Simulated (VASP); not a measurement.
Ca2HN, 16 atoms in the cell. Symmetry: Fd-3m, No. 227, cubic system. The conventional cell has a = 10.130 Å, b = 10.130 Å, c = 10.130 Å, α = 90.00°, β = 90.00°, γ = 90.00°. Ca (site symmetry 3m) is surrounded by 3 N at 2.42 Å and 3 H at 2.66 Å. Around H (site symmetry -3m) lie 6 Ca at 2.66 Å. Around N (site symmetry -3m) lie 6 Ca at 2.42 Å.  The cell isn't the ideal one: ions relaxed at fixed cell.

- Program: VASP 6.6.1
- Task: single point
- Functional: PBE
- Potentials or basis: VASP PAW PBE potentials, release 64 (Ca_sv, H, N)
- Cutoff: 520 eV
- k mesh: 5 × 5 × 5
- Occupations: fermi-dirac, width 0.05 eV
- Spin: no spin polarisation
- Dipole correction: no
- Further INCAR settings: LREAL = Auto; ALGO = Fast; EDIFF = 1e-06; NBANDS = 66

Potentials or basis: VASP PAW PBE potentials, release 64 (Ca_sv, H, N).

Command:

```console
$ cat potpaw_PBE.64/Ca_sv/POTCAR potpaw_PBE.64/H/POTCAR potpaw_PBE.64/N/POTCAR > POTCAR
$ mpirun -np 1 vasp_std > vasp.out
```

Hardware: 1 thread of AMD EPYC 9R45 96-Core Processor (Zen 5), with other jobs on the host.

**Question.** Estimate the wall time of this run.

**Answer.** Run time: 7.7 min on 1 thread of AMD EPYC 9R45 96-Core Processor (Zen 5), with other jobs on the host, peak memory 0.42 GiB. Counts: scf iterations 27, k points 10.
